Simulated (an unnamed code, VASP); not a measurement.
# Cross-check of CsPbCl3 between VASP and the unnamed code

Wanted: the spread between two codes on one cell, functional and k mesh. The cell is taken from a series of runs on this material, whose earlier steps may have relaxed, scaled, displaced or heated it; both programs get it as it stands.

Calculated with the unnamed code; plane waves, with VASP 6.6.1 beside it; PBEsol.

### Step 1. The structure

The structure is tetragonal, space group P4/mbm (No. 127). The conventional cell has a = 7.774 Å, b = 7.774 Å, c = 5.696 Å, α = 90.00°, β = 90.00°, γ = 90.00°. Nearest to Cs lie 12 Cl at 3.51 to 4.47 Å. Pb has 6 Cl at 2.84 to 2.85 Å nearest. Cl has 2 Pb at 2.84 Å and 4 Cs at 3.51 to 4.47 Å nearest. Nearest to Cl lie 2 Pb at 2.85 Å and 4 Cs at 3.89 Å. Farther neighbours and most contacts between anions are not listed.

### Step 2. VASP: relaxation of cell and atoms, PBEsol, pair 1

The relaxed volume is the usual yardstick between codes: in a stiff, nearly cubic crystal its relative difference is about their pressure difference at one cell divided by the bulk modulus.

Lines of VASP's logs that name or quote its potential files are left out.

The input, INCAR:

```
SYSTEM = CsPbCl3
PREC = Accurate
ENCUT = 500
EDIFF = 1E-07
NELM = 120
ISMEAR = 0
SIGMA = 0.01
LREAL = .FALSE.
ALGO = Normal
GGA = PS
NBANDS = 54
LORBIT = 11
LWAVE = .FALSE.
LCHARG = .FALSE.
ISIF = 3
IBRION = 2
NSW = 80
EDIFFG = -0.005
LASPH = .TRUE.
GGA_COMPAT = .FALSE.
NELMIN = 4
EFERMI = MIDGAP
KPAR = 2
```

The input, POSCAR:

```
CsPbCl3
1.0
    7.7740780000      0.0000000000      0.0000000000
    0.0000000000      7.7740780000      0.0000000000
    0.0000000000      0.0000000000      5.6962240000
Cs Pb Cl
2 2 6
Direct
    0.5000000000      0.0000000000      0.0000000000
    0.0000000000      0.5000000000      0.0000000000
    0.0000000000      0.0000000000      0.5000000000
    0.5000000000      0.5000000000      0.5000000000
    0.3135508802      0.8135508802      0.5000000000
    0.6864489911      0.1864489911      0.5000000000
    0.0000000000      0.0000000000      0.0000000000
    0.5000000000      0.5000000000      0.0000000000
    0.1864489911      0.3135508802      0.5000000000
    0.8135508802      0.6864489911      0.5000000000
```

The input, KPOINTS:

```
Automatic mesh
0
Gamma
6 6 6
0 0 0
```

Potentials, in the order of the species: Cs_sv, Pb_d and Cl (PBE family, release 64).

Command:

```console
$ mpirun -np 2 vasp_std
```

Numbers of over 12 decimals in the logs are rounded to 6 here.

Output:

```text
[banner, memory and clock lines left out]
running    2 mpi-ranks, on    1 nodes
 distrk:  each k-point on    1 cores,    2 groups
 distr:  one band on    1 cores,    1 groups

 POSCAR found type information on POSCAR CsPbCl
 POSCAR found :  3 types and      10 ions
|                                                                             |
|               ----> ADVICE to this user running VASP <----                  |
|                                                                             |
|     You enforced a specific xc type in the INCAR file but a different       |
|     [... a line on the potential file left out ...]
|     I HOPE YOU KNOW WHAT YOU ARE DOING!                                     |
|                                                                             |

 LDA part: xc-table for (Slater+PW92), standard interpolation
 POSCAR, INCAR and KPOINTS ok, starting setup
 FFT: planning ... GRIDC
 FFT: planning ... GRID_SOFT
 FFT: planning ... GRID
 WAVECAR not read
 entering main loop
       N       E                     dE             d eps       ncg     rms          rms(c)
DAV:   1     0.854132133533E+03    0.85413E+03   -0.37109E+04  4320   0.144E+03
DAV:   2     0.941399610412E+02   -0.75999E+03   -0.72779E+03  5076   0.349E+02
DAV:   3    -0.326368450047E+02   -0.12678E+03   -0.12519E+03  5692   0.162E+02
DAV:   4    -0.381719811196E+02   -0.55351E+01   -0.55138E+01  5512   0.406E+01
DAV:   5    -0.384065887580E+02   -0.23461E+00   -0.23447E+00  5800   0.767E+00    0.724E+00
DAV:   6    -0.369456802841E+02    0.14609E+01   -0.27472E+00  5942   0.141E+01    0.461E+00
DAV:   7    -0.368815444638E+02    0.64136E-01   -0.12235E+00  6772   0.507E+00    0.227E+00
DAV:   8    -0.369028245035E+02   -0.21280E-01   -0.18202E-01  6608   0.252E+00    0.447E-01
DAV:   9    -0.369004373626E+02    0.23871E-02   -0.32355E-02  6550   0.117E+00    0.166E-01
DAV:  10    -0.369015633785E+02   -0.11260E-02   -0.40373E-03  5226   0.252E-01    0.938E-02
DAV:  11    -0.369021437276E+02   -0.58035E-03   -0.66798E-04  5742   0.156E-01    0.196E-02
DAV:  12    -0.369021753901E+02   -0.31663E-04   -0.73837E-05  6862   0.473E-02    0.799E-03
DAV:  13    -0.369021817115E+02   -0.63214E-05   -0.12997E-05  4932   0.140E-02    0.358E-03
DAV:  14    -0.369021819857E+02   -0.27422E-06   -0.86058E-07  4778   0.489E-03    0.144E-03
DAV:  15    -0.369021822329E+02   -0.24721E-06   -0.45654E-07  4292   0.445E-03    0.569E-04
DAV:  16    -0.369021822872E+02   -0.54298E-07   -0.43470E-08  3142   0.116E-03
   1 F= -.36902182E+02 E0= -.36902182E+02  d E =-.369022E+02
 curvature:   0.00 expect dE= 0.000E+00 dE for cont linesearch  0.000E+00
 trial: gam= 0.00000 g(F)=  0.322E-05 g(S)=  0.976E-04 ort = 0.000E+00 (trialstep = 0.100E+01)
 search vector abs. value=  0.101E-03
 bond charge predicted
       N       E                     dE             d eps       ncg     rms          rms(c)
DAV:   1    -0.369031979552E+02   -0.10157E-02   -0.26231E-02  6004   0.120E+00    0.176E-01
DAV:   2    -0.369023637861E+02    0.83417E-03   -0.18140E-03  5958   0.295E-01    0.584E-02
DAV:   3    -0.369022348067E+02    0.12898E-03   -0.46208E-04  5840   0.152E-01    0.273E-02
DAV:   4    -0.369022355886E+02   -0.78189E-06   -0.20010E-05  6714   0.272E-02    0.148E-02
DAV:   5    -0.369022385628E+02   -0.29743E-05   -0.46162E-06  5792   0.145E-02    0.438E-03
DAV:   6    -0.369022399748E+02   -0.14119E-05   -0.49935E-07  4518   0.383E-03    0.857E-04
DAV:   7    -0.369022401263E+02   -0.15149E-06   -0.47585E-08  2958   0.151E-03    0.264E-04
DAV:   8    -0.369022400449E+02    0.81400E-07   -0.17826E-08  2754   0.112E-03
   2 F= -.36902240E+02 E0= -.36902240E+02  d E =-.577576E-04
 trial-energy change:   -0.000058  1 .order   -0.000060   -0.000101   -0.000020
 step:   1.3410(harm=  1.2488)  dis= 0.00019  next Energy=   -36.902243 (dE=-0.611E-04)
 reached required accuracy - stopping structural energy minimisation
```

Parts of OUTCAR (step 2):

```text
ion  position               nearest neighbor table
   1  0.500  0.000  0.000-
   2  0.000  0.500  0.000-
   3  0.000  0.000  0.500-   9 2.84   5 2.84   6 2.84  10 2.84   7 2.85   7 2.85
   4  0.500  0.500  0.500-  10 2.84   5 2.84   6 2.84   9 2.84   8 2.85   8 2.85
   5  0.314  0.814  0.500-   3 2.84   4 2.84
   6  0.686  0.186  0.500-   3 2.84   4 2.84
   7  0.000  0.000  0.000-   3 2.85   3 2.85
   8  0.500  0.500  0.000-   4 2.85   4 2.85
   9  0.186  0.314  0.500-   3 2.84   4 2.84
  10  0.814  0.686  0.500-   4 2.84   3 2.84

  LATTYP: Found a simple tetragonal cell.
 ALAT       =     7.7740780000
 C/A-ratio  =     0.7327202017

 Subroutine GETGRP returns: Found 16 space group operations
 (whereof  8 operations were pure point group operations)

The static configuration has the point symmetry C_4h.
 The point group associated with its full space group is D_4h.

 Found     40 irreducible k-points:

   k-points           NKPTS =     40   k-points in BZ     NKDIM =     40   number of bands    NBANDS=     54

   dimension x,y,z NGX =    60 NGY =   60 NGZ =   42
   dimension x,y,z NGXF=   120 NGYF=  120 NGZF=   84

   ENCUT  =  500.0 eV  36.75 Ry    6.06 a.u.  14.17 14.17 10.39*2*pi/ulx,y,z

   NELECT =      88.0000    total number of electrons

 k-points in reciprocal lattice and weights: Automatic mesh
   0.00000000  0.00000000  0.00000000       0.005
   0.16666667  0.00000000  0.00000000       0.019
   0.33333333  0.00000000  0.00000000       0.019
   0.50000000  0.00000000  0.00000000       0.009
   0.16666667  0.16666667  0.00000000       0.019
   0.33333333  0.16666667  0.00000000       0.037
   0.50000000  0.16666667  0.00000000       0.019
   0.33333333  0.33333333  0.00000000       0.019
   0.50000000  0.33333333  0.00000000       0.019
[...]
0.50000000  0.33333333  0.50000000       0.019
   0.50000000  0.50000000  0.50000000       0.005

 average (electrostatic) potential at core
       1 -48.6910       2 -48.6910       3 -95.1628       4 -95.1628       5 -93.4797
       6 -93.4797       7 -93.5169       8 -93.5169       9 -93.4797      10 -93.4797

 E-fermi :   2.4676

 k-point     1 :       0.0000    0.0000    0.0000
  band No.  band energies     occupation
    ...
     40      -0.6766      2.00000
     41      -0.6098      2.00000
     42      -0.6098      2.00000
     43      -0.5522      2.00000
     44       0.7210      2.00000
     45       4.2667      0.00000
     46       4.2667      0.00000
     47       5.2875      0.00000
     48       6.0650      0.00000
     49       6.4337      0.00000
    ...

 k-point     2 :       0.1667    0.0000    0.0000
  band No.  band energies     occupation
    ...
     40      -0.7516      2.00000
     41      -0.6918      2.00000
     42      -0.6155      2.00000
     43      -0.4452      2.00000
     44       0.5107      2.00000
     45       4.4297      0.00000
     46       4.5105      0.00000
     47       5.4442      0.00000
     48       6.1702      0.00000
     49       6.4334      0.00000
    ...

 k-point     3 :       0.3333    0.0000    0.0000
  band No.  band energies     occupation
    ...
     40      -0.7930      2.00000
     41      -0.7331      2.00000
     42      -0.6435      2.00000
     43      -0.3763      2.00000
     44       0.0649      2.00000
     45       4.8906      0.00000
     46       5.0821      0.00000
     47       5.8163      0.00000
     48       6.3149      0.00000
     49       6.4673      0.00000
    ...

  Total       -0.0206647     -0.0206647      0.0005407      0.0000000      0.0000000     -0.0000000
  in kB       -0.0962856     -0.0962856      0.0025194      0.0000000      0.0000000     -0.0000000
  external PRESSURE =      -0.0633506 kB  Pullay stress =       0.0000000 kB

  energy-cutoff  :      500.00
  volume of cell :      343.86
      direct lattice vectors                 reciprocal lattice vectors
     7.770630686  0.000000000 -0.000000000     0.128689683  0.000000000 -0.000000000
     0.000000000  7.770630686  0.000000000     0.000000000  0.128689683  0.000000000
     0.000000000  0.000000000  5.694635674     0.000000000 -0.000000000  0.175603859

 POSITION                                       TOTAL-FORCE (eV/Angst)
 -----------------------------------------------------------------------------------
      3.88532      7.77063      5.69464         0.000000      0.000000      0.000000
      0.00000      3.88532      5.69464         0.000000      0.000000      0.000000
      0.00000      7.77063      2.84732         0.000000      0.000000      0.000000
      3.88532      3.88532      2.84732         0.000000      0.000000      0.000000
      2.43635      6.32166      2.84732        -0.001720     -0.001720      0.000000
      5.33428      1.44897      2.84732         0.001720      0.001720     -0.000000
      0.00000      7.77063      5.69464         0.000000      0.000000      0.000000
      3.88532      3.88532      5.69464         0.000000      0.000000      0.000000
      1.44897      2.43635      2.84732         0.001720     -0.001720     -0.000000
      6.32166      5.33428      2.84732        -0.001720      0.001720      0.000000
 -----------------------------------------------------------------------------------
    total drift:                                0.001855      0.001855     -0.000000

  FREE ENERGIE OF THE ION-ELECTRON SYSTEM (eV)
  ---------------------------------------------------
  free  energy   TOTEN  =       -36.9022400449 eV

  energy  without entropy=      -36.9022400449  energy(sigma->0) =      -36.90224004

 reached required accuracy - stopping structural energy minimisation

 total charge
# of ion       s       p       d       tot
------------------------------------------
    1        1.843   4.700   0.020   6.563
    2        1.843   4.700   0.020   6.563
    3        1.506   0.430   9.854  11.791
    4        1.506   0.430   9.854  11.791
    5        1.590   3.502   0.000   5.091
    6        1.590   3.502   0.000   5.091
    7        1.589   3.496   0.000   5.085
    8        1.589   3.496   0.000   5.085
    9        1.590   3.502   0.000   5.091
   10        1.590   3.502   0.000   5.091
--------------------------------------------------
tot         16.236  31.258  19.749  67.242

[... 3 further parts left out ...]
```

CONTCAR:

```
CsPbCl3
   1.00000000000000
     7.7706306862218906    0.0000000000000000   -0.0000000000000000
     0.0000000000000000    7.7706306862218906    0.0000000000000000
     0.0000000000000000    0.0000000000000000    5.6946356736479968
  Cs              Pb              Cl
     2     2     6
Direct
     0.5000000000000000    1.0000000000000000    1.0000000000000000
     0.0000000000000000    0.5000000000000000    1.0000000000000000
     0.0000000000000000    1.0000000000000000    0.5000000000000000
     0.5000000000000000    0.5000000000000000    0.5000000000000000
     0.3135329684492689    0.8135329684492688    0.5000000000000000
     0.6864669028507294    0.1864669028507294    0.5000000000000000
     0.0000000000000000    1.0000000000000000    1.0000000000000000
     0.5000000000000000    0.5000000000000000    1.0000000000000000
     0.1864669028507294    0.3135329684492689    0.5000000000000000
     0.8135329684492688    0.6864669028507294    0.5000000000000000
```

The run keeps the 16 symmetry operations of its start, so it cannot find a distortion of lower symmetry.

(Part 1 of 2 ends here.)

[Lines on the potential files, build, host, timing and source positions are cut from VASP's logs without a mark.]

[Logs are printed without paths, hosts, clocks, repeated set-up lines and the standing remarks that a program may print on its own settings, such as how far it seeks lower states.]

[Hosts, paths, dates, database ids (printed as entryN), source tags and the programs' standing remarks are cut or masked in the printed files.]

[VASP runs that did not converge can be left out without a line of their own.]
